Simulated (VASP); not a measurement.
# RbMnF3 (Pm-3m) in VASP: a series of runs, part 2 of 2

VASP 6.6.1.

## 4. Single point, PBEsol+U, collinear spin, typed start

Contents of INCAR:

```
PREC     = Accurate       # precision mode
ENCUT    = 520            # plane-wave cutoff, eV
EDIFF    = 1E-6           # SCF threshold, eV
ISMEAR   = -1             # smearing method
SIGMA    = 0.1            # smearing width, eV
LREAL    = False          # projectors in reciprocal space
LASPH    = True           # aspherical terms in the spheres
NELM     = 150            # most SCF steps
ALGO     = Normal         # electronic algorithm
ISIF     = 2              # what is computed and relaxed
LWAVE    = False          # write WAVECAR
LCHARG   = False          # write CHGCAR
ISPIN    = 2              # spin polarisation
MAGMOM   = 0 5.2 0 0 0    # initial moments
LORBIT   = 11             # projections on sites
LMAXMIX  = 4              # l up to which the mixer works
LDAU     = True           # DFT+U
LDAUTYPE = 2            
LDAUL    = -1 2 -1        # shell
LDAUU    = 0 4.5 0        # U, eV
LDAUJ    = 0 0 0        
LDAUPRINT= 1            
GGA      = PS             # functional
NBANDS   = 34             # bands
```

Contents of KPOINTS:

```
Automatic mesh
0
Gamma
  4 4 4
```

Contents of POSCAR:

```
RbMnF3
1.0
    4.2324720000      0.0000000000      0.0000000000
    0.0000000000      4.2324720000      0.0000000000
    0.0000000000      0.0000000000      4.2324720000
Rb Mn F
1 1 3
Direct
    0.0000000000      0.0000000000      0.0000000000
    0.5000000000      0.5000000000      0.5000000000
    0.5000000000      0.0000000000      0.5000000000
    0.5000000000      0.5000000000      0.0000000000
    0.0000000000      0.5000000000      0.5000000000
```

Potentials or basis: VASP PAW PBE potentials, release 64 (Rb_sv, Mn_pv, F).

On the command line:

```bash
$ cat potpaw_PBE.64/Rb_sv/POTCAR potpaw_PBE.64/Mn_pv/POTCAR potpaw_PBE.64/F/POTCAR > POTCAR
$ mpirun -np 1 vasp_std > vasp.out
```

OUTCAR:

```text
PREC = Accurate
   ENCUT = 520
   EDIFF = 1E-6
   ISMEAR = -1
   LREAL = False
   LASPH = True
   NELM = 150
   ISIF = 2
   ISPIN = 2
   LORBIT = 11
   GGA = PS

 ion  position               nearest neighbor table
   1  0.000  0.000  0.000-   3 2.99   4 2.99   5 2.99   3 2.99   5 2.99   4 2.99   5 2.99   5 2.99
                             3 2.99   4 2.99   3 2.99   4 2.99   2 3.67   2 3.67   2 3.67   2 3.67
   2  0.500  0.500  0.500-   3 2.12   4 2.12   5 2.12   4 2.12   3 2.12   5 2.12   1 3.67   1 3.67
                             1 3.67   1 3.67   1 3.67   1 3.67   1 3.67   1 3.67
   3  0.500  0.000  0.500-   2 2.12   2 2.12   1 2.99   1 2.99   1 2.99   1 2.99
   4  0.500  0.500  0.000-   2 2.12   2 2.12   1 2.99   1 2.99   1 2.99   1 2.99
   5  0.000  0.500  0.500-   2 2.12   2 2.12   1 2.99   1 2.99   1 2.99   1 2.99

  LATTYP: Found a simple cubic cell.
 ALAT       =     4.2324720000

  Lattice vectors:

 A1 = (   4.2324720000,   0.0000000000,   0.0000000000)
 A2 = (   0.0000000000,   4.2324720000,   0.0000000000)
 A3 = (   0.0000000000,   0.0000000000,   4.2324720000)

Analysis of symmetry for initial positions (statically):
=====================================================================
 Subroutine PRICEL returns:
 Original cell was already a primitive cell.

 Routine SETGRP: Setting up the symmetry group for a
 simple cubic supercell.

 Subroutine GETGRP returns: Found 48 space group operations
 (whereof 48 operations were pure point group operations)
 out of a pool of 48 trial point group operations.

The static configuration has the point symmetry O_h .

Analysis of symmetry for dynamics (positions and initial velocities):
=====================================================================
 Subroutine PRICEL returns:
 Original cell was already a primitive cell.

 Routine SETGRP: Setting up the symmetry group for a
 simple cubic supercell.

 Subroutine GETGRP returns: Found 48 space group operations
 (whereof 48 operations were pure point group operations)
 out of a pool of 48 trial point group operations.

The dynamic configuration has the point symmetry O_h .

Analysis of structural, dynamic, and magnetic symmetry:
=====================================================================
 Subroutine PRICEL returns:
 Original cell was already a primitive cell.

 Routine SETGRP: Setting up the symmetry group for a
 simple cubic supercell.

 Subroutine GETGRP returns: Found 48 space group operations
 (whereof 48 operations were pure point group operations)
 out of a pool of 48 trial point group operations.

The overall configuration has the point symmetry O_h .

 Subroutine INISYM returns: Found 48 space group operations
 (whereof 48 operations are pure point group operations),
 and found     1 'primitive' translations

[... 138 lines left out ...]

spin component  2

  0.0151  0.0000  0.0000  0.0000 -0.0000
  0.0000  0.0151  0.0000  0.0000  0.0000
  0.0000  0.0000  0.0592  0.0000 -0.0000
  0.0000  0.0000  0.0000  0.0151 -0.0000
 -0.0000  0.0000 -0.0000 -0.0000  0.0592

 occupancies and eigenvectors

  o =  0.0151  v =  0.0000  0.0000  0.0000  0.0000  0.0000  0.0000  0.0014 -0.0000  1.0000  0.0000      0.0000  0.0000  0.0000  0.0000  0.0000  0.0000  0.0000  0.0000  0.0000  0.0000
  o =  0.0151  v =  0.0000  0.0000  0.0000  0.0000  0.0000  1.0000  0.0000  0.0000  0.0000  0.0000      0.0000  0.0000  0.0000  0.0000  0.0000  0.0000  0.0000  0.0000  0.0000  0.0000
  o =  0.0151  v =  0.0000  0.0000  0.0000  0.0000  0.0000  0.0000 -1.0000 -0.0000  0.0014  0.0000      0.0000  0.0000  0.0000  0.0000  0.0000  0.0000  0.0000  0.0000  0.0000  0.0000
  o =  0.0592  v =  0.0000  0.0000  0.0000  0.0000  0.0000  0.0000  0.0000  0.0084 -0.0000  1.0000      0.0000  0.0000  0.0000  0.0000  0.0000  0.0000  0.0000  0.0000  0.0000  0.0000
  o =  0.0592  v =  0.0000  0.0000  0.0000  0.0000  0.0000  0.0000  0.0000 -1.0000 -0.0000  0.0084      0.0000  0.0000  0.0000  0.0000  0.0000  0.0000  0.0000  0.0000  0.0000  0.0000
  o =  0.9474  v =  1.0000  0.0000  0.0000  0.0000  0.0000  0.0000  0.0000  0.0000  0.0000  0.0000      0.0000  0.0000  0.0000  0.0000  0.0000  0.0000  0.0000  0.0000  0.0000  0.0000
  o =  0.9474  v =  0.0000  0.9951  0.0000 -0.0991 -0.0000  0.0000  0.0000  0.0000  0.0000  0.0000      0.0000  0.0000  0.0000  0.0000  0.0000  0.0000  0.0000  0.0000  0.0000  0.0000
  o =  0.9474  v =  0.0000 -0.0991 -0.0000 -0.9951 -0.0000  0.0000  0.0000  0.0000  0.0000  0.0000      0.0000  0.0000  0.0000  0.0000  0.0000  0.0000  0.0000  0.0000  0.0000  0.0000
  o =  0.9854  v =  0.0000 -0.0000  1.0000 -0.0000 -0.0020  0.0000  0.0000  0.0000  0.0000  0.0000      0.0000  0.0000  0.0000  0.0000  0.0000  0.0000  0.0000  0.0000  0.0000  0.0000
  o =  0.9854  v =  0.0000  0.0000  0.0020 -0.0000  1.0000  0.0000  0.0000  0.0000  0.0000  0.0000      0.0000  0.0000  0.0000  0.0000  0.0000  0.0000  0.0000  0.0000  0.0000  0.0000

 number of electron      42.9999971 magnetization       4.9999978

 Free energy of the ion-electron system (eV)
  ---------------------------------------------------
  ext. energy  EPLUGINS =         0.00000000
  ---------------------------------------------------
  free energy    TOTEN  =       -28.28101284 eV

  energy without entropy =      -28.28101273  energy(sigma->0) =      -28.28101278

 E-fermi :   3.0720     XC(G=0):  -9.8249

 val. band max:        1.5312629745   @ k =   0.5000   0.5000   0.5000
 cond. band min:       4.3722458225   @ k =   0.0000   0.0000   0.0000
 fundamental gap:      2.8409828479
 Fermi energy:         3.0720330844

 spin component 1

 k-point     1 :       0.0000    0.0000    0.0000
  band No.  band energies     occupation
      1     -47.1770      1.00000
      2     -47.1770      1.00000
      3     -47.1770      1.00000
      4     -23.8162      1.00000
      5     -21.1514      1.00000
      6     -20.8304      1.00000
[... 349 lines left out ...]
     32      13.0188      0.00000
     33      13.0188      0.00000
 Fermi energy:         3.0720330844

 spin component 2

 k-point     1 :       0.0000    0.0000    0.0000
  band No.  band energies     occupation
      1     -42.1862      1.00000
      2     -42.1862      1.00000
      3     -42.1862      1.00000
      4     -23.8136      1.00000
      5     -21.0430      1.00000
      6     -20.6798      1.00000
[... 349 lines left out ...]
     32      13.3218      0.00000
     33      13.3218      0.00000
 [bands above 33 left out]

------------------------ aborting loop because EDIFF is reached ----------------------------------------

  FORCE on cell =-STRESS in cart. coord.  units (eV):
  Direction    XX          YY          ZZ          XY          YZ          ZX
  --------------------------------------------------------------------------------------
  -------------------------------------------------------------------------------------
  Total        0.1309262      0.1309262      0.1309262      0.0000000     -0.0000000      0.0000000
  in kB        2.7666539      2.7666539      2.7666539      0.0000000     -0.0000000      0.0000000
  external PRESSURE =       2.7666539 kB  Pullay stress =       0.0000000 kB

 VOLUME and BASIS-vectors are now :
 -----------------------------------------------------------------------------
  energy-cutoff  :      520.00
  volume of cell :       75.82
      direct lattice vectors                 reciprocal lattice vectors
     4.232472000  0.000000000  0.000000000     0.236268545  0.000000000  0.000000000
     0.000000000  4.232472000  0.000000000     0.000000000  0.236268545  0.000000000
     0.000000000  0.000000000  4.232472000     0.000000000  0.000000000  0.236268545

 POSITION                                       TOTAL-FORCE (eV/Angst)
 -----------------------------------------------------------------------------------
      0.00000      0.00000      0.00000         0.000000      0.000000      0.000000
      2.11624      2.11624      2.11624         0.000000      0.000000      0.000000
      2.11624      0.00000      2.11624         0.000000      0.000000      0.000000
      2.11624      2.11624      0.00000         0.000000      0.000000      0.000000
      0.00000      2.11624      2.11624         0.000000      0.000000      0.000000
 -----------------------------------------------------------------------------------
    total drift:                                0.000000     -0.000000     -0.000000

  FREE ENERGIE OF THE ION-ELECTRON SYSTEM (eV)
  ---------------------------------------------------
  free  energy   TOTEN  =       -28.2810128367 eV

  energy  without entropy=      -28.2810127292  energy(sigma->0) =      -28.28101278

 total charge

# of ion       s       p       d       tot
------------------------------------------
    1        1.935   5.358   0.023   7.316
    2        0.173   6.160   4.957  11.290
    3        1.730   4.355   0.000   6.085
    4        1.730   4.355   0.000   6.085
    5        1.730   4.355   0.000   6.085
--------------------------------------------------
tot          7.298  24.583   4.980  36.861

 magnetization (x)

# of ion       s       p       d       tot
------------------------------------------
    1       -0.000   0.000  -0.000   0.000
    2        0.025   0.025   4.639   4.688
    3        0.005   0.033   0.000   0.038
    4        0.005   0.033   0.000   0.038
    5        0.005   0.033   0.000   0.038
--------------------------------------------------
tot          0.038   0.124   4.639   4.801
```

It took 19 s on 1 thread of Intel Xeon 6975P-C (Granite Rapids), shared host; peak memory 0.21 GiB.

What came out:

```yaml
Free_energy: -28.2810 eV
Pressure: 0.3 GPa
Band_gap_on_the_k_mesh: 2.84 eV, indirect (least direct gap 5.36 eV)
Net_moment: 5.00 μB per cell
Site_moments: Rb +0.00; Mn +4.69; F +0.04 μB
Valence_electrons_inside_the_program's_atomic_spheres: Rb 7.32; Mn 11.29; F 6.08
```

Levels at points of the mesh, in eV from the valence-band top:
Spin up:
| k point | band 21 | band 22 | band 23 | band 24 | band 25 | band 26 | band 27 | band 28 |
| --- | --- | --- | --- | --- | --- | --- | --- | --- |
| (0.00, 0.00, 0.00) | -3.14 | -3.14 | -2.75 | -2.75 | 2.84 | 6.43 | 6.43 | 9.18 |
| (0.50, 0.00, 0.00) | -2.74 | -2.19 | -2.19 | -1.26 | 5.88 | 6.06 | 7.40 | 9.01 |
| (0.50, 0.50, 0.00) | -2.21 | -2.11 | -2.01 | 0.00 | 6.45 | 7.88 | 8.47 | 8.47 |
| (0.50, 0.50, 0.50) | -1.92 | -1.92 | 0.00 | 0.00 | 6.32 | 6.32 | 6.32 | 9.30 |
Spin down:
| k point | band 15 | band 16 | band 17 | band 18 | band 19 | band 20 | band 21 | band 22 | band 23 | band 24 |
| --- | --- | --- | --- | --- | --- | --- | --- | --- | --- | --- |
| (0.00, 0.00, 0.00) | -3.56 | -3.56 | -3.29 | -3.29 | -3.29 | 3.52 | 4.83 | 4.83 | 4.83 | 5.54 |
| (0.50, 0.00, 0.00) | -3.75 | -3.72 | -3.72 | -3.52 | -3.52 | 4.98 | 5.43 | 5.43 | 5.63 | 5.72 |
| (0.50, 0.50, 0.00) | -3.95 | -3.95 | -3.61 | -3.61 | -3.08 | 5.36 | 5.36 | 5.56 | 5.73 | 7.12 |
| (0.50, 0.50, 0.50) | -4.18 | -4.18 | -3.06 | -3.06 | -3.06 | 5.81 | 5.81 | 5.81 | 6.66 | 6.66 |

Eigenvalues of the final occupation matrices:
```
    site  spin  trace               eigenvalues
site 2 d     1   4.81  0.95 0.95 0.95 0.99 0.99
site 2 d     2   0.16  0.02 0.02 0.02 0.06 0.06
```

Caveat: the PAW data sets were made with another functional, which shifts forces and pressure a little; a cell with one magnetic atom can't hold antiferromagnetic order, which such compounds often take. The state reached can hang on the start; a lower one may exist.

## 5. Single point, PBEsol+U, collinear spin, typed start

Contents of INCAR:

```
PREC = Accurate
ENCUT = 520
EDIFF = 1E-6
ISMEAR = -1
SIGMA = 0.1
LREAL = False
LASPH = True
NELM = 150
ALGO = Normal
ISIF = 2
LWAVE = False
LCHARG = False
ISPIN = 2
MAGMOM = 0 5.2 0 0 0
LORBIT = 11
LMAXMIX = 4
LDAU = True
LDAUTYPE = 2
LDAUL = -1 2 -1
LDAUU = 0 4.5 0
LDAUJ = 0 0 0
LDAUPRINT = 1
GGA = PS
NBANDS = 34
```

Contents of KPOINTS:

```
regular mesh
0
Gamma
  5 5 5
```

POSCAR is that of step 4.

On the command line:

```bash
$ cat potpaw_PBE.64/Rb_sv/POTCAR potpaw_PBE.64/Mn_pv/POTCAR potpaw_PBE.64/F/POTCAR > POTCAR
$ mpirun -np 1 vasp_std > vasp.out
```

It took 19 s on 1 thread of Intel Xeon 6975P-C (Granite Rapids), shared host; peak memory 0.22 GiB.

The run converged. Its results:

```
Free energy                                           : -28.2807 eV
Pressure                                              : 0.3 GPa
Band gap on the k mesh                                : 3.06 eV, indirect (least direct gap 5.51 eV)
Net moment                                            : 5.00 μB per cell
Site moments                                          : Rb +0.00; Mn +4.69; F +0.04 μB
Valence electrons inside the program's atomic spheres : Rb 7.32; Mn 11.29; F 6.08
```

Levels at points of the mesh, in eV from the valence-band top:
Spin up:
| k point | band 21 | band 22 | band 23 | band 24 | band 25 | band 26 | band 27 | band 28 |
| --- | --- | --- | --- | --- | --- | --- | --- | --- |
| (0.00, 0.00, 0.00) | -2.93 | -2.93 | -2.53 | -2.53 | 3.06 | 6.64 | 6.64 | 9.40 |
Spin down:
| k point | band 17 | band 18 | band 19 | band 20 | band 21 | band 22 |
| --- | --- | --- | --- | --- | --- | --- |
| (0.00, 0.00, 0.00) | -3.07 | -3.07 | -3.07 | 3.74 | 5.04 | 5.04 |

Eigenvalues of the final occupation matrices:
| site | spin | trace | eigenvalues |
| --- | --- | --- | --- |
| site 2 d | 1 | 4.81 | 0.95 0.95 0.95 0.99 0.99 |
| site 2 d | 2 | 0.16 | 0.02 0.02 0.02 0.06 0.06 |

Caveat: the PAW data sets were made with another functional, which shifts forces and pressure a little; an odd mesh through Γ misses points on the zone boundary, where band edges often lie; a cell with one magnetic atom can't hold antiferromagnetic order, which such compounds often take.

## 6. Summary

| k mesh | mesh quality | gap on the mesh (eV) | pressure (GPa) | moment (μB) |
| --- | --- | --- | --- | --- |
| 2 × 2 × 2 | coarse | 2.85 | 0.4 | 5.00 |
| 3 × 3 × 3 | coarse | 3.41 | 0.3 | 5.00 |
| 4 × 4 × 4 | not flagged | 2.84 | 0.3 | 5.00 |
| 5 × 5 × 5 | not flagged | 3.06 | 0.3 | 5.00 |

Alike in all rows: task single point; level PBEsol+U; potentials or basis VASP PAW PBE potentials, release 64 (Rb_sv, Mn_pv, F); spin collinear, typed start; Mn d U = 4.5 eV; cell as given; cutoff (eV) 520; smearing fermi-dirac 0.1 eV.

Caveats: some runs use coarse meshes; the PAW data sets were made with another functional, which shifts forces and pressure a little; a cell with one magnetic atom can't hold antiferromagnetic order, which such compounds often take; an odd mesh through Γ misses points on the zone boundary, where band edges often lie (some runs).

Absolute energies hang on the potentials; compare differences alone.
